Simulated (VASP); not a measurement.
# Nb3Ir (Pm-3n) in VASP: a series of runs, part 2 of 2

VASP 6.6.1. Earlier steps stand in the parts before.

## (3) Single point, r2SCAN

This run uses another cell than the first one, of 16.38 Å³/atom.

The input, POSCAR:

```
Nb3Ir
1.0
    5.0788809900      0.0000000000      0.0000000000
    0.0000000000      5.0788809900      0.0000000000
    0.0000000000      0.0000000000      5.0788809900
Nb Ir
6 2
Direct
    0.2500000000      0.0000000000      0.5000000000
    0.5000000000      0.7500000000      0.0000000000
    0.7500000000      0.0000000000      0.5000000000
    0.5000000000      0.2500000000      0.0000000000
    0.0000000000      0.5000000000      0.7500000000
    0.0000000000      0.5000000000      0.2500000000
    0.0000000000      0.0000000000      0.0000000000
    0.5000000000      0.5000000000      0.5000000000
```

The input, INCAR.step1:

```
ALGO = Normal
EDIFF = 1E-4
ENCUT = 520
GGA = PE
ISMEAR = -1
LASPH = True
LCHARG = False
LREAL = False
LWAVE = True
NBANDS = 58
NELM = 60
PREC = Accurate
SIGMA = 0.1
```

The input, INCAR.step2:

```
ALGO = Normal
EDIFF = 1E-6
ENCUT = 520
ISIF = 2
ISMEAR = -1
ISTART = 1
LASPH = True
LCHARG = True
LELF = True
LMIXTAU = True
LREAL = False
LVHAR = True
LWAVE = False
METAGGA = R2SCAN
NBANDS = 58
NELM = 60
PREC = Accurate
SIGMA = 0.1
```

The input, KPOINTS:

```
k-points
0
Gamma
  7 7 7
```

Potentials or basis: VASP PAW PBE potentials, release 64 (Nb_sv, Ir).

Run with:

```sh
$ cat potpaw_PBE.64/Nb_sv/POTCAR potpaw_PBE.64/Ir/POTCAR > POTCAR
$ cp INCAR.step1 INCAR
$ mpirun -np 1 vasp_std > vasp.out
$ cp INCAR.step2 INCAR
$ mpirun -np 1 vasp_std > vasp.out
```

OUTCAR:

```text
EDIFF = 1E-6
   ENCUT = 520
   ISIF = 2
   ISMEAR = -1
   ISTART = 1
   LASPH = True
   LREAL = False
   METAGGA = R2SCAN
   NELM = 60
   PREC = Accurate

 ion  position               nearest neighbor table
   1  0.250  0.000  0.500-   3 2.54   3 2.54   8 2.84   7 2.84   8 2.84   7 2.84
   2  0.500  0.750  0.000-   4 2.54   4 2.54   8 2.84   8 2.84   7 2.84   7 2.84
   3  0.750  0.000  0.500-   1 2.54   1 2.54   8 2.84   7 2.84   8 2.84   7 2.84
   4  0.500  0.250  0.000-   2 2.54   2 2.54   8 2.84   8 2.84   7 2.84   7 2.84
   5  0.000  0.500  0.750-   6 2.54   6 2.54   8 2.84   7 2.84   7 2.84   8 2.84
   6  0.000  0.500  0.250-   5 2.54   5 2.54   8 2.84   7 2.84   7 2.84   8 2.84
   7  0.000  0.000  0.000-   1 2.84   2 2.84   3 2.84   4 2.84   5 2.84   6 2.84   1 2.84   3 2.84
                             5 2.84   6 2.84   2 2.84   4 2.84
   8  0.500  0.500  0.500-   1 2.84   2 2.84   3 2.84   4 2.84   5 2.84   6 2.84   2 2.84   4 2.84
                             1 2.84   3 2.84   5 2.84   6 2.84

  LATTYP: Found a simple cubic cell.
 ALAT       =     5.0788809900

  Lattice vectors:

 A1 = (   5.0788809900,   0.0000000000,   0.0000000000)
 A2 = (   0.0000000000,   5.0788809900,   0.0000000000)
 A3 = (   0.0000000000,   0.0000000000,   5.0788809900)

Analysis of symmetry for initial positions (statically):
=====================================================================
 Subroutine PRICEL returns:
 Original cell was already a primitive cell.

 Routine SETGRP: Setting up the symmetry group for a
 simple cubic supercell.

 Subroutine GETGRP returns: Found 48 space group operations
 (whereof 24 operations were pure point group operations)
 out of a pool of 48 trial point group operations.

The static configuration has the point symmetry T_h .
 The point group associated with its full space group is O_h .

Analysis of symmetry for dynamics (positions and initial velocities):
=====================================================================
 Subroutine PRICEL returns:
 Original cell was already a primitive cell.

[... 141 lines left out ...]
   LHFCALC =     F    Hartree Fock is set to
   AEXX    =    0.0000 exact exchange contribution
   IVDW    =     0    specifies the selected vdW correction
   LEPSILON=     F    determine dielectric tensor
   LRPA    =     F    only Hartree local field effects (RPA)
 non-spin polarized calculation
  energy-cutoff  :      520.00
  volume of cell :      131.01
 maximum number of plane-waves:      3575
 NGX is ok and might be reduce to    40
   NGX = 19   NGY = 19   NGZ = 19

 number of electron      95.9999989 magnetization

 Free energy of the ion-electron system (eV)
  ---------------------------------------------------
  ext. energy  EPLUGINS =         0.00000000
  ---------------------------------------------------
  free energy    TOTEN  =      -257.69139713 eV

  energy without entropy =     -257.52131041  energy(sigma->0) =     -257.60635377

 E-fermi :  11.8135     XC(G=0): -14.2256

 val. band max:       11.8089690581   @ k =   0.2857   0.2857   0.0000
 cond. band min:      11.8211234677   @ k =   0.4286   0.2857   0.1429
 fundamental gap:      0.0121544096
 Fermi energy:        11.8135415202

 k-point     1 :       0.0000    0.0000    0.0000
  band No.  band energies     occupation
      1     -44.9818      2.00000
      2     -44.8518      2.00000
      3     -44.8518      2.00000
      4     -44.4988      2.00000
      5     -44.4988      2.00000
      6     -44.4988      2.00000
[... 1209 lines left out ...]
     57      14.4035      0.00000
     58      14.4134      0.00000

------------------------ aborting loop because EDIFF is reached ----------------------------------------

  FORCE on cell =-STRESS in cart. coord.  units (eV):
  Direction    XX          YY          ZZ          XY          YZ          ZX
  --------------------------------------------------------------------------------------
  -------------------------------------------------------------------------------------
  Total        8.4312525      8.4312525      8.4312525     -0.0000000      0.0000000      0.0000000
  in kB      103.1094730    103.1094730    103.1094730     -0.0000000      0.0000000      0.0000000
  external PRESSURE =     103.1094730 kB  Pullay stress =       0.0000000 kB

 VOLUME and BASIS-vectors are now :
 -----------------------------------------------------------------------------
  energy-cutoff  :      520.00
  volume of cell :      131.01
      direct lattice vectors                 reciprocal lattice vectors
     5.078880990  0.000000000  0.000000000     0.196893765  0.000000000  0.000000000
     0.000000000  5.078880990  0.000000000     0.000000000  0.196893765  0.000000000
     0.000000000  0.000000000  5.078880990     0.000000000  0.000000000  0.196893765

 POSITION                                       TOTAL-FORCE (eV/Angst)
 -----------------------------------------------------------------------------------
      1.26972      0.00000      2.53944        -0.000000      0.000000      0.000000
      2.53944      3.80916      0.00000         0.000000     -0.000000      0.000000
      3.80916      0.00000      2.53944         0.000000     -0.000000      0.000000
      2.53944      1.26972      0.00000        -0.000000      0.000000     -0.000000
      0.00000      2.53944      3.80916        -0.000000      0.000000     -0.000000
      0.00000      2.53944      1.26972         0.000000      0.000000      0.000000
      0.00000      0.00000      0.00000        -0.000000     -0.000000     -0.000000
      2.53944      2.53944      2.53944        -0.000000     -0.000000     -0.000000
 -----------------------------------------------------------------------------------
    total drift:                                0.000000     -0.000000      0.000000

  FREE ENERGIE OF THE ION-ELECTRON SYSTEM (eV)
  ---------------------------------------------------
  free  energy   TOTEN  =      -257.6913971275 eV

  energy  without entropy=     -257.5213104106  energy(sigma->0) =     -257.60635377
```

OUTCAR.step1:

```text
EDIFF = 1E-4
   ENCUT = 520
   GGA = PE
   ISMEAR = -1
   LASPH = True
   LREAL = False
[... 1460 lines left out ...]
      0.00000      2.53944      1.26972        -0.000000      0.000000     -0.000000
      0.00000      0.00000      0.00000         0.000000      0.000000     -0.000000
      2.53944      2.53944      2.53944         0.000000      0.000000     -0.000000
 -----------------------------------------------------------------------------------
    total drift:                                0.000000     -0.000000      0.000000

  FREE ENERGIE OF THE ION-ELECTRON SYSTEM (eV)
  ---------------------------------------------------
  free  energy   TOTEN  =       -82.3677470138 eV

  energy  without entropy=      -82.1793324378  energy(sigma->0) =      -82.27353973
```

OSZICAR.step1:

```text
N       E                     dE             d eps       ncg     rms          rms(c)
DAV:   1     0.138790949135E+04    0.13879E+04   -0.50345E+04  2336   0.175E+03
DAV:   2     0.449524778888E+02   -0.13430E+04   -0.13096E+04  2496   0.718E+02
DAV:   3    -0.735013449498E+02   -0.11845E+03   -0.11232E+03  3744   0.164E+02
DAV:   4    -0.857054163331E+02   -0.12204E+02   -0.11810E+02  3936   0.470E+01
DAV:   5    -0.865679726496E+02   -0.86256E+00   -0.85367E+00  3952   0.128E+01    0.252E+01
DAV:   6    -0.833474494652E+02    0.32205E+01   -0.11309E+01  3216   0.212E+01    0.765E+00
DAV:   7    -0.828630180339E+02    0.48443E+00   -0.66911E+00  3600   0.151E+01    0.616E+00
DAV:   8    -0.823442971570E+02    0.51872E+00   -0.19820E+00  3278   0.792E+00    0.234E+00
DAV:   9    -0.823627188847E+02   -0.18422E-01   -0.22049E-01  3664   0.248E+00    0.888E-01
DAV:  10    -0.823676341655E+02   -0.49153E-02   -0.18442E-02  3526   0.858E-01    0.208E-01
DAV:  11    -0.823677256326E+02   -0.91467E-04   -0.22839E-03  3280   0.206E-01    0.948E-02
DAV:  12    -0.823677470138E+02   -0.21381E-04   -0.14036E-04  1800   0.111E-01
   1 F= -.82367747E+02 E0= -.82273540E+02  d E =-.188415E+00
```

Wall time 6.2 min (1 thread of AMD EPYC 9R45 (Zen 5), shared host); peak memory 0.29 GiB.

Results:

| Property | Result |
| --- | --- |
| Free energy | -257.6914 eV |
| Pressure | 10.3 GPa |
| Band gap on the k mesh | zero (bands 48 and 49 overlap by 1.30 eV) |

Levels at points of the mesh, in eV from the Fermi level:
| k point | band 44 | band 45 | band 46 | band 47 | band 48 | band 49 | band 50 | band 51 | band 52 | band 53 |
| --- | --- | --- | --- | --- | --- | --- | --- | --- | --- | --- |
| (0.00, 0.00, 0.00) | -1.96 | -1.55 | -1.55 | -1.02 | -1.02 | -1.02 | 0.66 | 0.66 | 1.10 | 1.10 |

Caveat: the cell stands under pressure; the PAW data sets were made with another functional, which shifts forces and pressure a little; spin-orbit coupling is left out, which moves the levels of the heavy elements.

## (4) Single point, r2SCAN

This run uses another cell than the first one, of 16.72 Å³/atom.

Changes to POSCAR since step 3:

```diff
@@ -2,5 +2,5 @@
 1.0
-    5.0788809900      0.0000000000      0.0000000000
-    0.0000000000      5.0788809900      0.0000000000
-    0.0000000000      0.0000000000      5.0788809900
+    5.1139088600      0.0000000000      0.0000000000
+    0.0000000000      5.1139088600      0.0000000000
+    0.0000000000      0.0000000000      5.1139088600
 Nb Ir
```

The input, INCAR.step1:

```
SYSTEM = Nb3Ir
PREC = Accurate
ENCUT = 520
ISMEAR = -1
SIGMA = 0.1
LREAL = .FALSE.
LASPH = .TRUE.
NELM = 60
NBANDS = 58
GGA = PE
ALGO = Normal
EDIFF = 1E-4
LWAVE = .TRUE.
LCHARG = .FALSE.
```

The input, INCAR.step2:

```
SYSTEM = Nb3Ir
PREC = Accurate
ENCUT = 520
EDIFF = 1E-6
ISMEAR = -1
SIGMA = 0.1
LREAL = .FALSE.
LASPH = .TRUE.
NELM = 60
ALGO = Normal
ISIF = 2
LWAVE = .FALSE.
LCHARG = .FALSE.
METAGGA = R2SCAN
LMIXTAU = .TRUE.
NBANDS = 58
ISTART = 1
```

The input, KPOINTS:

```
Automatic mesh
0
G
  7 7 7
  0 0 0
```

Potentials or basis: VASP PAW PBE potentials, release 64 (Nb_sv, Ir).

Run with:

```sh
$ cat potpaw_PBE.64/Nb_sv/POTCAR potpaw_PBE.64/Ir/POTCAR > POTCAR
$ cp INCAR.step1 INCAR
$ mpirun -np 1 vasp_std > vasp.out
$ cp INCAR.step2 INCAR
$ mpirun -np 1 vasp_std > vasp.out
```

OUTCAR:

```text
SYSTEM = Nb3Ir
   PREC = Accurate
   ENCUT = 520
   EDIFF = 1E-6
   ISMEAR = -1
   LREAL = .FALSE.
   LASPH = .TRUE.
   NELM = 60
   ISIF = 2
   METAGGA = R2SCAN
   ISTART = 1

 ion  position               nearest neighbor table
   1  0.250  0.000  0.500-   3 2.56   3 2.56   8 2.86   7 2.86   8 2.86   7 2.86
   2  0.500  0.750  0.000-   4 2.56   4 2.56   8 2.86   8 2.86   7 2.86   7 2.86
   3  0.750  0.000  0.500-   1 2.56   1 2.56   8 2.86   7 2.86   8 2.86   7 2.86
   4  0.500  0.250  0.000-   2 2.56   2 2.56   8 2.86   8 2.86   7 2.86   7 2.86
   5  0.000  0.500  0.750-   6 2.56   6 2.56   8 2.86   7 2.86   7 2.86   8 2.86
   6  0.000  0.500  0.250-   5 2.56   5 2.56   8 2.86   7 2.86   7 2.86   8 2.86
[... 1432 lines left out ...]
  external PRESSURE =      48.5662544 kB  Pullay stress =       0.0000000 kB

 VOLUME and BASIS-vectors are now :
 -----------------------------------------------------------------------------
  energy-cutoff  :      520.00
  volume of cell :      133.74
      direct lattice vectors                 reciprocal lattice vectors
     5.113908860  0.000000000  0.000000000     0.195545135  0.000000000  0.000000000
     0.000000000  5.113908860  0.000000000     0.000000000  0.195545135  0.000000000
     0.000000000  0.000000000  5.113908860     0.000000000  0.000000000  0.195545135

 POSITION                                       TOTAL-FORCE (eV/Angst)
 -----------------------------------------------------------------------------------
      1.27848      0.00000      2.55695        -0.000000      0.000000      0.000000
      2.55695      3.83543      0.00000        -0.000000     -0.000000      0.000000
      3.83543      0.00000      2.55695         0.000000     -0.000000     -0.000000
      2.55695      1.27848      0.00000        -0.000000      0.000000     -0.000000
      0.00000      2.55695      3.83543         0.000000     -0.000000      0.000000
      0.00000      2.55695      1.27848        -0.000000     -0.000000     -0.000000
      0.00000      0.00000      0.00000        -0.000000     -0.000000     -0.000000
      2.55695      2.55695      2.55695        -0.000000     -0.000000     -0.000000
 -----------------------------------------------------------------------------------
    total drift:                                0.000000     -0.000000      0.000000

  FREE ENERGIE OF THE ION-ELECTRON SYSTEM (eV)
  ---------------------------------------------------
  free  energy   TOTEN  =      -257.8209244863 eV

  energy  without entropy=     -257.6503718752  energy(sigma->0) =     -257.73564818
```

OUTCAR.step1:

```text
SYSTEM = Nb3Ir
   PREC = Accurate
   ENCUT = 520
   ISMEAR = -1
   LREAL = .FALSE.
   LASPH = .TRUE.
[... 1461 lines left out ...]
      0.00000      2.55695      1.27848         0.000000      0.000000      0.000000
      0.00000      0.00000      0.00000         0.000000      0.000000     -0.000000
      2.55695      2.55695      2.55695         0.000000      0.000000     -0.000000
 -----------------------------------------------------------------------------------
    total drift:                                0.000000     -0.000000      0.000000

  FREE ENERGIE OF THE ION-ELECTRON SYSTEM (eV)
  ---------------------------------------------------
  free  energy   TOTEN  =       -82.5256136079 eV

  energy  without entropy=      -82.3355466605  energy(sigma->0) =      -82.43058013
```

OSZICAR.step1:

```text
N       E                     dE             d eps       ncg     rms          rms(c)
DAV:   1     0.138744840691E+04    0.13874E+04   -0.50559E+04  2328   0.175E+03
DAV:   2     0.442248558935E+02   -0.13432E+04   -0.13101E+04  2496   0.718E+02
DAV:   3    -0.738938289178E+02   -0.11812E+03   -0.11181E+03  3702   0.163E+02
DAV:   4    -0.859309635775E+02   -0.12037E+02   -0.11650E+02  3912   0.475E+01
DAV:   5    -0.868249268911E+02   -0.89396E+00   -0.88281E+00  3928   0.133E+01    0.242E+01
DAV:   6    -0.834930484319E+02    0.33319E+01   -0.11487E+01  3232   0.211E+01    0.738E+00
DAV:   7    -0.830334545772E+02    0.45959E+00   -0.68206E+00  3592   0.149E+01    0.610E+00
DAV:   8    -0.825016858081E+02    0.53177E+00   -0.20723E+00  3280   0.792E+00    0.237E+00
DAV:   9    -0.825205018940E+02   -0.18816E-01   -0.23113E-01  3680   0.250E+00    0.939E-01
DAV:  10    -0.825255387264E+02   -0.50368E-02   -0.19176E-02  3456   0.901E-01    0.208E-01
DAV:  11    -0.825255807125E+02   -0.41986E-04   -0.26083E-03  3376   0.218E-01    0.108E-01
DAV:  12    -0.825256136079E+02   -0.32895E-04   -0.16178E-04  1854   0.115E-01
   1 F= -.82525614E+02 E0= -.82430580E+02  d E =-.190067E+00
```

Wall time 5.5 min (1 thread of AMD EPYC 9R45 (Zen 5), shared host); peak memory 0.3 GiB.

Results:

| Property | Result |
| --- | --- |
| Free energy | -257.8209 eV |
| Pressure | 4.9 GPa |
| Band gap on the k mesh | zero (bands 48 and 49 overlap by 1.33 eV) |

Caveat: the cell stands under pressure; the PAW data sets were made with another functional, which shifts forces and pressure a little; spin-orbit coupling is left out, which moves the levels of the heavy elements.

## (5) Summary

```csv
cell,gap on the mesh (eV),pressure (GPa)
"a = 5.043 Å, 8 atoms",none,16.4
"a = 5.079 Å, 8 atoms",none,10.3
"a = 5.114 Å, 8 atoms",none,4.9
```

Alike in all rows: task single point; level r2SCAN; potentials or basis VASP PAW PBE potentials, release 64 (Nb_sv, Ir); no spin polarisation; k mesh 7 × 7 × 7; cutoff (eV) 520; smearing fermi-dirac 0.1 eV.

Caveats: the cell stands under pressure; the PAW data sets were made with another functional, which shifts forces and pressure a little; spin-orbit coupling is left out, which moves the levels of the heavy elements.

Total energies depend on the potentials used, so only differences within one code and one set of settings carry meaning.

The gap in the log of VASP goes by the Fermi energy; the results here count the filled bands.